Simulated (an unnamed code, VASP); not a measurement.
# Cross-check of Eu (bcc) between VASP and the unnamed code, part 2 of 2

Wanted: the spread between two codes on one cell, functional and k mesh. The cell is taken from a series of runs on this material, whose earlier steps may have relaxed, scaled, displaced or heated it; both programs get it as it stands.

VASP 6.6.1 and the unnamed code.

So far. Step 2 (unnamed code: single point, B3LYP): The run ends at a pressure of 5.11 GPa.

## (3) VASP: single point, B3LYP

Level of this step: B3LYP, spin-polarised from a ferromagnetic start (one magnetic atom a cell); plane waves and PAW (Eu) (VASP).

The same cell, functional (in two slightly different forms), mesh and smearing now go to VASP, with its own data sets.

Lines of VASP's logs that name or quote its potential files are left out.

The run reads the wave functions of an earlier VASP run, which isn't shown here.

INCAR

```
SYSTEM = Eu
PREC = Accurate
ENCUT = 450
EDIFF = 1E-06
NELM = 100
ISMEAR = -1
SIGMA = 0.05
LREAL = .FALSE.
ALGO = Normal
LHFCALC = .TRUE.
AEXX = 0.2
GGA = B3
AGGAX = 0.72
AGGAC = 0.81
ALDAC = 0.19
LASPH = .TRUE.
NBANDS = 20
ISPIN = 2
MAGMOM = 7.03
LMAXMIX = 6
PRECFOCK = Fast
LORBIT = 11
LWAVE = .FALSE.
LCHARG = .FALSE.
KPAR = 8
ISIF = 2
```

POSCAR

```
Eu
1.0
   -2.1157402347      2.1157402347      2.1157402347
    2.1157402347     -2.1157402347      2.1157402347
    2.1157402347      2.1157402347     -2.1157402347
Eu
1
Direct
    0.0000000000      0.0000000000      0.0000000000
```

KPOINTS

```
Automatic mesh
0
Gamma
7 7 7
0 0 0
```

Potentials, in the order of the species: Eu (PBE family, release 64).

Launch:

```
$ mpirun -np 8 vasp_std
```

Numbers of over 12 decimals in the logs are rounded to 6 here.

Output:

```text
[banner, memory and clock lines left out]
running    8 mpi-ranks, on    1 nodes
 distrk:  each k-point on    1 cores,    8 groups
 distr:  one band on    1 cores,    1 groups

 POSCAR found type information on POSCAR Eu
 POSCAR found :  1 types and       1 ions
|                                                                             |
|           W    W    AA    RRRRR   N    N  II  N    N   GGGG   !!!           |
|           W    W   A  A   R    R  NN   N  II  NN   N  G    G  !!!           |
|           W    W  A    A  R    R  N N  N  II  N N  N  G       !!!           |
|           W WW W  AAAAAA  RRRRR   N  N N  II  N  N N  G  GGG   !            |
|           WW  WW  A    A  R   R   N   NN  II  N   NN  G    G                |
|           W    W  A    A  R    R  N    N  II  N    N   GGGG   !!!           |
|                                                                             |
|     For optimal performance we recommend to set                             |
|       NCORE = 2 up to number-of-cores-per-socket                            |
|     NCORE specifies how many cores store one orbital (NPAR=cpu/NCORE).      |
|     This setting can greatly improve the performance of VASP for DFT.       |
|     The default, NCORE=1 might be grossly inefficient on modern             |
|     multi-core architectures or massively parallel machines. Do your        |
|     Unfortunately you need to use the default for GW and RPA                |
|     calculations (for HF NCORE is supported but not extensively tested      |
|     yet).                                                                   |
|                                                                             |

|                                                                             |
|               ----> ADVICE to this user running VASP <----                  |
|                                                                             |
|     You enforced a specific xc type in the INCAR file but a different       |
|     [... a line on the potential file left out ...]
|     I HOPE YOU KNOW WHAT YOU ARE DOING!                                     |
|                                                                             |

 LDA part: xc-table for (Slater(with rela. corr.)+VWN3), standard interpolation
 found WAVECAR, reading the header
 POSCAR, INCAR and KPOINTS ok, starting setup
 FFT: planning ... GRIDC
 FFT: planning ... GRID_SOFT
 FFT: planning ... GRID
 reading WAVECAR
 the WAVECAR file was read successfully
 initial charge from wavefunction
 entering main loop
       N       E                     dE             d eps       ncg     rms          rms(c)
DAV:   1    -0.202636225364E+02   -0.20264E+02   -0.85908E-01  2180   0.253E+01    0.395E+00
DAV:   2    -0.201721677682E+02    0.91455E-01   -0.46043E-01  2424   0.142E+01    0.352E+00
DAV:   3    -0.201941493535E+02   -0.21982E-01   -0.13644E-01  2656   0.793E+00    0.371E+00
DAV:   4    -0.201904390673E+02    0.37103E-02   -0.25834E-02  2412   0.393E+00    0.224E+00
DAV:   5    -0.201915287413E+02   -0.10897E-02   -0.29744E-03  2936   0.844E-01    0.120E+00
DAV:   6    -0.201914548940E+02    0.73847E-04   -0.71211E-04  2848   0.556E-01    0.650E-01
DAV:   7    -0.201914642165E+02   -0.93224E-05   -0.11716E-04  2780   0.204E-01    0.495E-01
DAV:   8    -0.201914495013E+02    0.14715E-04   -0.44452E-05  2584   0.131E-01    0.300E-01
DAV:   9    -0.201914506407E+02   -0.11394E-05   -0.59892E-06  2644   0.241E-02    0.175E-01
DAV:  10    -0.201914497180E+02    0.92276E-06   -0.17845E-06  2104   0.232E-02
   1 F= -.20191450E+02 E0= -.20190150E+02  d E =-.260041E-02  mag=     7.2251
```

OUTCAR, selected parts (step 3):

```text
ion  position               nearest neighbor table
   1  0.000  0.000  0.000-

  LATTYP: Found a body centered cubic cell.
 ALAT       =     4.2314804694

 Subroutine GETGRP returns: Found 48 space group operations
 (whereof 48 operations were pure point group operations)

The static configuration has the point symmetry O_h .

 Found     20 irreducible k-points:

   k-points           NKPTS =     20   k-points in BZ     NKDIM =    343   number of bands    NBANDS=     20

   dimension x,y,z NGX =    28 NGY =   28 NGZ =   28
   dimension x,y,z NGXF=    56 NGYF=   56 NGZF=   56

   ENCUT  =  450.0 eV  33.07 Ry    5.75 a.u.   6.34  6.34  6.34*2*pi/ulx,y,z

   NELECT =      17.0000    total number of electrons

 k-points in reciprocal lattice and weights: Automatic mesh
   0.00000000  0.00000000  0.00000000       0.003
   0.14285714  0.00000000  0.00000000       0.035
   0.28571429  0.00000000  0.00000000       0.035
   0.42857143  0.00000000  0.00000000       0.035
   0.14285714  0.14285714  0.00000000       0.070
   0.28571429  0.14285714 -0.00000000       0.140
   0.42857143  0.14285714  0.00000000       0.070
   0.28571429  0.28571429  0.00000000       0.070
   0.14285714  0.14285714  0.14285714       0.023
[...]
-0.42857143 -0.42857143  0.28571429       0.023
  -0.42857143  0.42857143  0.42857143       0.017

  exchange ACFDT corr.  =         0.00000000  see jH, gK, PRB 81, 115126

 average (electrostatic) potential at core
       1 -33.8811

 E-fermi :   2.9833

 spin component 1
 k-point     1 :       0.0000    0.0000    0.0000
  band No.  band energies     occupation
    ...
      8       0.9725      1.00000
      9       1.1639      1.00000
     10       1.1639      1.00000
     11       1.1639      1.00000
     12       1.2366      1.00000
     13       5.5821      0.00000
     14       5.5821      0.00000
     15       5.5821      0.00000
     16       7.5011      0.00000
     17       7.5011      0.00000
    ...

 k-point     2 :       0.1429    0.0000    0.0000
  band No.  band energies     occupation
    ...
      8       0.9996      1.00000
      9       1.1320      1.00000
     10       1.1415      1.00000
     11       1.1508      1.00000
     12       1.2014      1.00000
     13       5.2060      0.00000
     14       5.3304      0.00000
     15       6.1835      0.00000
     16       7.1127      0.00000
     17       7.5341      0.00000
    ...

 k-point     3 :       0.2857    0.0000    0.0000
  band No.  band energies     occupation
    ...
      8       1.0620      1.00000
      9       1.0783      1.00000
     10       1.0914      1.00000
     11       1.1495      1.00000
     12       1.1925      1.00000
     13       4.4807      0.00000
     14       4.4870      0.00000
     15       7.3207      0.00000
     16       7.7531      0.00000
     17       7.8064      0.00000
    ...

 k-point     4 :       0.4286    0.0000    0.0000
  band No.  band energies     occupation
    ...
      8       1.0118      1.00000
      9       1.1677      1.00000
     10       1.1734      1.00000
     11       1.1803      1.00000
     12       1.1952      1.00000
     13       3.9745      0.00000
     14       4.4606      0.00000
     15       7.5122      0.00000
     16       8.1675      0.00000
     17       9.8749      0.00000
    ...

 k-point     5 :       0.1429    0.1429    0.0000
  band No.  band energies     occupation
    ...
      8       1.0394      1.00000
      9       1.0745      1.00000
     10       1.1249      1.00000
     11       1.1386      1.00000
     12       1.1770      1.00000
     13       4.6134      0.00000
     14       4.7461      0.00000
     15       6.8853      0.00000
     16       7.3527      0.00000
     17       7.9203      0.00000
    ...

 k-point     6 :       0.2857    0.1429   -0.0000
  band No.  band energies     occupation
    ...
      8       1.0728      1.00000
      9       1.1261      1.00000
     10       1.1379      1.00000
     11       1.1621      1.00000
     12       1.1988      1.00000
     13       3.9074      0.00000
     14       4.2514      0.00000
     15       7.2427      0.00000
     16       8.1719      0.00000
     17       9.2650      0.00000
    ...

  Total        0.9775934      0.9775934      0.9775934     -0.0000000      0.0000000      0.0000000
  in kB       41.3448865     41.3448865     41.3448865     -0.0000000      0.0000000      0.0000000
  external PRESSURE =      41.3448865 kB  Pullay stress =       0.0000000 kB

  energy-cutoff  :      450.00
  volume of cell :       37.88
      direct lattice vectors                 reciprocal lattice vectors
    -2.115740235  2.115740235  2.115740235     0.000000000  0.236323908  0.236323908
     2.115740235 -2.115740235  2.115740235     0.236323908  0.000000000  0.236323908
     2.115740235  2.115740235 -2.115740235     0.236323908  0.236323908  0.000000000

 POSITION                                       TOTAL-FORCE (eV/Angst)
 -----------------------------------------------------------------------------------
      0.00000      0.00000      0.00000        -0.000000     -0.000000      0.000000
 -----------------------------------------------------------------------------------
    total drift:                               -0.000000     -0.000000      0.000000

  FREE ENERGIE OF THE ION-ELECTRON SYSTEM (eV)
  ---------------------------------------------------
  free  energy   TOTEN  =       -20.1914497180 eV

  energy  without entropy=      -20.1888493101  energy(sigma->0) =      -20.19014951

 total charge
# of ion       s       p       d       f       tot
--------------------------------------------------
    1        2.094   5.726   0.289   6.768  14.877

 magnetization (x)
# of ion       s       p       d       f       tot
--------------------------------------------------
    1       -0.002  -0.084   0.091   6.766   6.771

[... 6 further parts left out ...]
```

The cell holds one magnetic atom, so no antiferromagnetic order fits into it.

## (4) Side by side

Known differences besides the potentials themselves: exact exchange at q = 0 is treated differently, which shows on coarse meshes; VASP keeps PBE cores, the unnamed code makes them for the functional; the cutoff is 420 eV in the unnamed code and 450 eV in VASP; VASP's log shows a relativistic correction to its local exchange, the unnamed code's none; VASP takes a coarser grid for exact exchange (PRECFOCK = Fast); site moments are counted in spheres of each program's own size. Total energies have different zeros and are not compared.

Compared:

```tsv
quantity	unnamed code	VASP	difference
pressure (GPa)	5.11	4.13	+0.98
total moment (μB)	7.18	7.23	-0.05
moment on Eu1 (μB)	7.03	6.77	+0.26
```

## (5) Summary of results

| Quantity | Value |
| --- | --- |
| difference in total moment (single point, B3LYP) | -0.047 μB |
| difference in pressure (single point, B3LYP) | 0.98 GPa |

In words: The difference in pressure is 0.98 GPa (single point, B3LYP), at about the 1 GPa picked in this series as the mark of a large difference. How closely two codes agree says nothing of how well the functional describes the real material.

[Lines on the potential files, build, host, timing and source positions are cut from VASP's logs without a mark.]

[Logs are printed without paths, hosts, clocks, repeated set-up lines and the standing remarks that a program may print on its own settings, such as how far it seeks lower states.]

[Hosts, paths, dates, database ids (printed as entryN), source tags and the programs' standing remarks are cut or masked in the printed files.]

[VASP runs that did not converge can be left out without a line of their own.]
